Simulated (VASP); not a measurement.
# Y2C (R-3m) in VASP: notebook, part 3 of 3

VASP 6.6.1. The steps go on from the part before.

**5. Single point, PBEsol (22.98 Å³/atom)**

This run uses another cell than the first one, of 22.98 Å³/atom.

INCAR

```
  PREC = Accurate
  ENCUT = 520
  EDIFF = 1E-6
  ISMEAR = 0
  SIGMA = 0.1
  LREAL = False
  LASPH = True
  NELM = 80
  ALGO = Normal
  ISIF = 2
  LWAVE = False
  LCHARG = True
  GGA = PS
  LELF = True
  LVHAR = True
  NBANDS = 20
```

KPOINTS

```
regular mesh
0
Gamma
  12 12 12
```

POSCAR

```
Y2C
1.0
    1.7949649274      1.0363234840      6.1763439194
   -1.7949649274      1.0363234840      6.1763439194
    0.0000000000     -2.0726469681      6.1763439194
Y C
2 1
Direct
    0.2611561809      0.2611561809      0.2611561809
    0.7388438191      0.7388438191      0.7388438191
    0.0000000000      0.0000000000      0.0000000000
```

Potentials or basis: VASP PAW PBE potentials, release 64 (Y_sv, C).

Command:

```bash
$ cat potpaw_PBE.64/Y_sv/POTCAR potpaw_PBE.64/C/POTCAR > POTCAR
$ mpirun -np 1 vasp_std > vasp.out
```

OUTCAR:

```text
PREC = Accurate
   ENCUT = 520
   EDIFF = 1E-6
   ISMEAR = 0
   LREAL = False
   LASPH = True
   NELM = 80
   ISIF = 2
   GGA = PS

 ion  position               nearest neighbor table
   1  0.261  0.261  0.261-   3 2.47   3 2.47   3 2.47   2 3.38   2 3.38   2 3.38   2 4.07   2 4.07
                             2 4.07
   2  0.739  0.739  0.739-   3 2.47   3 2.47   3 2.47   1 3.38   1 3.38   1 3.38   1 4.07   1 4.07
                             1 4.07
   3  0.000  0.000  0.000-   2 2.47   2 2.47   1 2.47   1 2.47   2 2.47   1 2.47

  LATTYP: Found a trigonal (rhomboedric) cell.
 ALAT       =     6.5148361196
 COS(alpha) =     0.8481779194

  Lattice vectors:

 A1 = (   1.7949649274,   1.0363234840,   6.1763439194)
 A2 = (  -1.7949649274,   1.0363234840,   6.1763439194)
 A3 = (   0.0000000000,  -2.0726469681,   6.1763439194)

Analysis of symmetry for initial positions (statically):
=====================================================================
 Subroutine PRICEL returns:
 Original cell was already a primitive cell.

 Routine SETGRP: Setting up the symmetry group for a
 trigonal (rhombohedral) supercell.

 Subroutine GETGRP returns: Found 12 space group operations
 (whereof 12 operations were pure point group operations)
 out of a pool of 12 trial point group operations.

The static configuration has the point symmetry D_3d.

Analysis of symmetry for dynamics (positions and initial velocities):
=====================================================================
 Subroutine PRICEL returns:
 Original cell was already a primitive cell.

 Routine SETGRP: Setting up the symmetry group for a
 trigonal (rhombohedral) supercell.

 Subroutine GETGRP returns: Found 12 space group operations
 (whereof 12 operations were pure point group operations)
 out of a pool of 12 trial point group operations.

The dynamic configuration has the point symmetry D_3d.

 Subroutine INISYM returns: Found 12 space group operations
 (whereof 12 operations are pure point group operations),
 and found     1 'primitive' translations

----------------------------------------------------------------------------------------

                                     Primitive cell

  volume of cell :      68.9341

  direct lattice vectors                    reciprocal lattice vectors
     1.794964927  1.036323484  6.176343919     0.278556975  0.160824944  0.053969361
    -1.794964927  1.036323484  6.176343919    -0.278556975  0.160824944  0.053969361
     0.000000000 -2.072646968  6.176343919     0.000000000 -0.321649889  0.053969361

  length of vectors
     6.514836120  6.514836120  6.514836120     0.326146199  0.326146199  0.326146199

  position of ions in fractional coordinates (direct lattice)
     0.261156181  0.261156181  0.261156181
     0.738843819  0.738843819  0.738843819
     0.000000000  0.000000000  0.000000000

  ion indices of the primitive-cell ions
   primitive index   ion index
                 1           1
                 2           2
                 3           3

----------------------------------------------------------------------------------------

 KPOINTS: regular mesh

Automatic generation of k-mesh.
 Grid dimensions read from file:
 generate k-points for:   12   12   12

 Generating k-lattice:

  Cartesian coordinates                     Fractional coordinates (reciprocal lattice)
     0.023213081  0.013402079  0.004497447     0.083333333  0.000000000 -0.000000000
    -0.023213081  0.013402079  0.004497447     0.000000000  0.083333333 -0.000000000
     0.000000000 -0.026804157  0.004497447    -0.000000000 -0.000000000  0.083333333

  Length of vectors
     0.027178850  0.027178850  0.027178850

  Shift w.r.t. Gamma in fractional coordinates (k-lattice)
     0.000000000  0.000000000  0.000000000

 Subroutine IBZKPT returns following result:
 ===========================================

 Found    189 irreducible k-points:

 Following reciprocal coordinates:
            Coordinates               Weight
  0.000000  0.000000  0.000000      1.000000
  0.083333 -0.000000 -0.000000      6.000000
  0.166667 -0.000000 -0.000000      6.000000
  0.250000  0.000000  0.000000      6.000000
  0.333333  0.000000 -0.000000      6.000000
  0.416667 -0.000000 -0.000000      6.000000
[... 16 lines left out ...]
  0.500000  0.166667  0.000000     12.000000
 -0.416667  0.166667  0.000000     12.000000
 [... further k-points ...]
   k-points           NKPTS =    189   k-points in BZ     NKDIM =    189   number of bands    NBANDS=     20
   number of dos      NEDOS =    301   number of ions     NIONS =      3
   total plane-waves  NPLWV = 110592
   dimension x,y,z NGX =    48 NGY =   48 NGZ =   48
   dimension x,y,z NGXF=    96 NGYF=   96 NGZF=   96
   ions per type =               2   1
   NGX,Y,Z   is equivalent  to a cutoff of  12.25, 12.25, 12.25 a.u.
   NGXF,Y,Z  is equivalent  to a cutoff of  24.50, 24.50, 24.50 a.u.
 SYSTEM =  unknown system
   PREC   = accura    normal or accurate (medium, high low for compatibility)
   ISTART =      0    job   : 0-new  1-cont  2-samecut
   ICHARG =      2    charge: 1-file 2-atom 10-const
   ISPIN  =      1    spin polarized calculation?
   LNONCOLLINEAR =      F non collinear calculations
   LSORBIT =      F    spin-orbit coupling
   LASPH  =      T    aspherical Exc in radial PAW
   ENCUT  =  520.0 eV  38.22 Ry    6.18 a.u.  12.11 12.11 12.11*2*pi/ulx,y,z
   NELM   =     80;   NELMIN=  2; NELMDL= -5     # of ELM steps
   EDIFF  = 0.1E-05   stopping-criterion for ELM
   LREAL  =      F    real-space projection
   EDIFFG = 0.1E-04   stopping-criterion for IOM
   NSW    =      0    number of steps for IOM
   IBRION =     -1    ionic relax: 0-MD 1-quasi-New 2-CG
   NFREE  =      0    steps in history (QN), initial steepest desc. (CG)
   ISIF   =      2    stress and relaxation
   ISYM   =      2    0-nonsym 1-usesym 2-fastsym
   POTIM  = 0.5000    time-step for ionic-motion
   TEBEG  =    0.0;   TEEND  =   0.0 temperature during run
   PSTRESS=    0.0 pullay stress
   NELECT =      26.0000    total number of electrons
   NUPDOWN=      -1.0000    fix difference up-down
   EMIN   =  10.00;   EMAX   =-10.00  energy-range for DOS
   EFERMI =   0.00;   METHOD = LEGACY
   ISMEAR =     0;   SIGMA  =   0.10  broadening in eV -4-tet -1-fermi 0-gaus
   EFERMI_NEDOS =   21; number of points for ismear=-14 and -15
   IALGO  =     38    algorithm
   IMIX   =      4    mixing-type and parameters
     AMIX     =   0.40;   BMIX     =  1.00
     AMIX_MAG =   1.60;   BMIX_MAG =  1.00
  volume/ion in A,a.u.               =      22.98       155.06
  Fermi-wavevector in a.u.,A,eV,Ry     =   1.182827  2.235219 19.035639  1.399080
  Thomas-Fermi vector in A             =   2.319074
   LORBIT       =      0    0 simple, 1 ext, 2 COOP (PROOUT), +10 PAW based schemes
   GGA     = PS    functional components
   LHFCALC =     F    Hartree Fock is set to
   AEXX    =    0.0000 exact exchange contribution
   IVDW    =     0    specifies the selected vdW correction
   LEPSILON=     F    determine dielectric tensor
   LRPA    =     F    only Hartree local field effects (RPA)
 non-spin polarized calculation
 Gauss-broadening in eV      SIGMA  =   0.10
  energy-cutoff  :      520.00
  volume of cell :       68.93
 maximum number of plane-waves:      1877
   NGX = 25   NGY = 25   NGZ = 25

 number of electron      26.0000000 magnetization

 Free energy of the ion-electron system (eV)
  ---------------------------------------------------
  ext. energy  EPLUGINS =         0.00000000
  ---------------------------------------------------
  free energy    TOTEN  =       -24.26884828 eV

  energy without entropy =      -24.25126376  energy(sigma->0) =      -24.26005602

 E-fermi :   3.1901     XC(G=0):  -9.8972

 val. band max:        3.1861165979   @ k =  -0.0833   0.5000   0.0833
 cond. band min:       3.1926369359   @ k =  -0.4167   0.5000   0.0833
 fundamental gap:      0.0065203379
 Fermi energy:         3.1901390484

 k-point     1 :       0.0000    0.0000    0.0000
  band No.  band energies     occupation
      1     -38.7607      2.00000
      2     -38.6831      2.00000
      3     -19.1556      2.00000
      4     -18.5997      2.00000
      5     -18.5997      2.00000
      6     -18.5260      2.00000
[... 12 lines left out ...]
     19       7.3591      0.00000
[... 513 lines left out ...]
      4     -19.0360      2.00000
      5     -18.8537      2.00000
      6     -18.7686      2.00000
[... 12 lines left out ...]
     19       8.0469      0.00000
     20       8.5715      0.00000

 [... further k-points ...]

------------------------ aborting loop because EDIFF is reached ----------------------------------------

  FORCE on cell =-STRESS in cart. coord.  units (eV):
  Direction    XX          YY          ZZ          XY          YZ          ZX
  --------------------------------------------------------------------------------------
  -------------------------------------------------------------------------------------
  Total       -0.7795410     -0.7795410     -0.7607702      0.0000000      0.0000000      0.0000000
  in kB      -18.1182201    -18.1182201    -17.6819463      0.0000000      0.0000000      0.0000000
  external PRESSURE =     -17.9727955 kB  Pullay stress =       0.0000000 kB

 VOLUME and BASIS-vectors are now :
 -----------------------------------------------------------------------------
  energy-cutoff  :      520.00
  volume of cell :       68.93
      direct lattice vectors                 reciprocal lattice vectors
     1.794964927  1.036323484  6.176343919     0.278556975  0.160824944  0.053969361
    -1.794964927  1.036323484  6.176343919    -0.278556975  0.160824944  0.053969361
     0.000000000 -2.072646968  6.176343919     0.000000000 -0.321649889  0.053969361

 POSITION                                       TOTAL-FORCE (eV/Angst)
 -----------------------------------------------------------------------------------
      0.00000     -0.00000      4.83897         0.000000     -0.000000      0.011452
      0.00000     -0.00000     13.69006         0.000000      0.000000     -0.011452
      0.00000      0.00000      0.00000         0.000000     -0.000000     -0.000000
 -----------------------------------------------------------------------------------
    total drift:                               -0.000000     -0.000000      0.000000

  FREE ENERGIE OF THE ION-ELECTRON SYSTEM (eV)
  ---------------------------------------------------
  free  energy   TOTEN  =       -24.2688482839 eV

  energy  without entropy=      -24.2512637650  energy(sigma->0) =      -24.26005602
```

stdout:

```text
POSCAR found type information on POSCAR Y C
 POSCAR found :  2 types and       3 ions
 scaLAPACK will be used
 -----------------------------------------------------------------------------
|                                                                             |
|                                                                             |
|     You enforced a specific xc type in the INCAR file but a different       |
|     I HOPE YOU KNOW WHAT YOU ARE DOING!                                     |
|                                                                             |
 -----------------------------------------------------------------------------

 LDA part: xc-table for (Slater+PW92), standard interpolation
 POSCAR, INCAR and KPOINTS ok, starting setup
 FFT: planning ... GRIDC
 FFT: planning ... GRID_SOFT
 FFT: planning ... GRID
 WAVECAR not read
 entering main loop
```

Run time: 8.5 min. Hardware: 1 thread of AMD EPYC 7R13 (Zen 3), shared host; peak memory 0.49 GiB.

Results:

```yaml
Free_energy: -24.2688 eV
Pressure: -1.8 GPa
Largest_force: 0.011 eV/Å
Band_gap_on_the_k_mesh: zero (bands 13 and 14 overlap by 0.41 eV)
```

Forces in eV/Å, atoms in the order of the input:
```
Y    0.000  0.000  0.011
Y    0.000  0.000 -0.011
C    0.000  0.000  0.000
```

Caveat: the PAW data sets were made with another functional, which shifts forces and pressure a little.

**6. Summary**

| cell | gap on the mesh (eV) | pressure (GPa) | largest force (eV/Å) |
| --- | --- | --- | --- |
| a = 6.251 Å, angles 32.6°, 3 atoms, atomic positions A | none | 4.1 | 0.01 |
| a = 6.337 Å, angles 32.4°, 3 atoms, atomic positions B | none | 1.9 | 0.01 |
| a = 6.426 Å, angles 32.2°, 3 atoms, atomic positions C | none | -0.1 | - |
| a = 6.515 Å, angles 32.0°, 3 atoms, atomic positions D | none | -1.8 | 0.01 |

Alike in all rows: task single point; level PBEsol; potentials or basis VASP PAW PBE potentials, release 64 (Y_sv, C); no spin polarisation; k mesh 12 × 12 × 12; cutoff (eV) 520; smearing gaussian 0.1 eV.

Caveats: the PAW data sets were made with another functional, which shifts forces and pressure a little; the cell stands under pressure (at least some runs).

Total energies depend on the potentials used, so only differences within one code and one set of settings carry meaning.
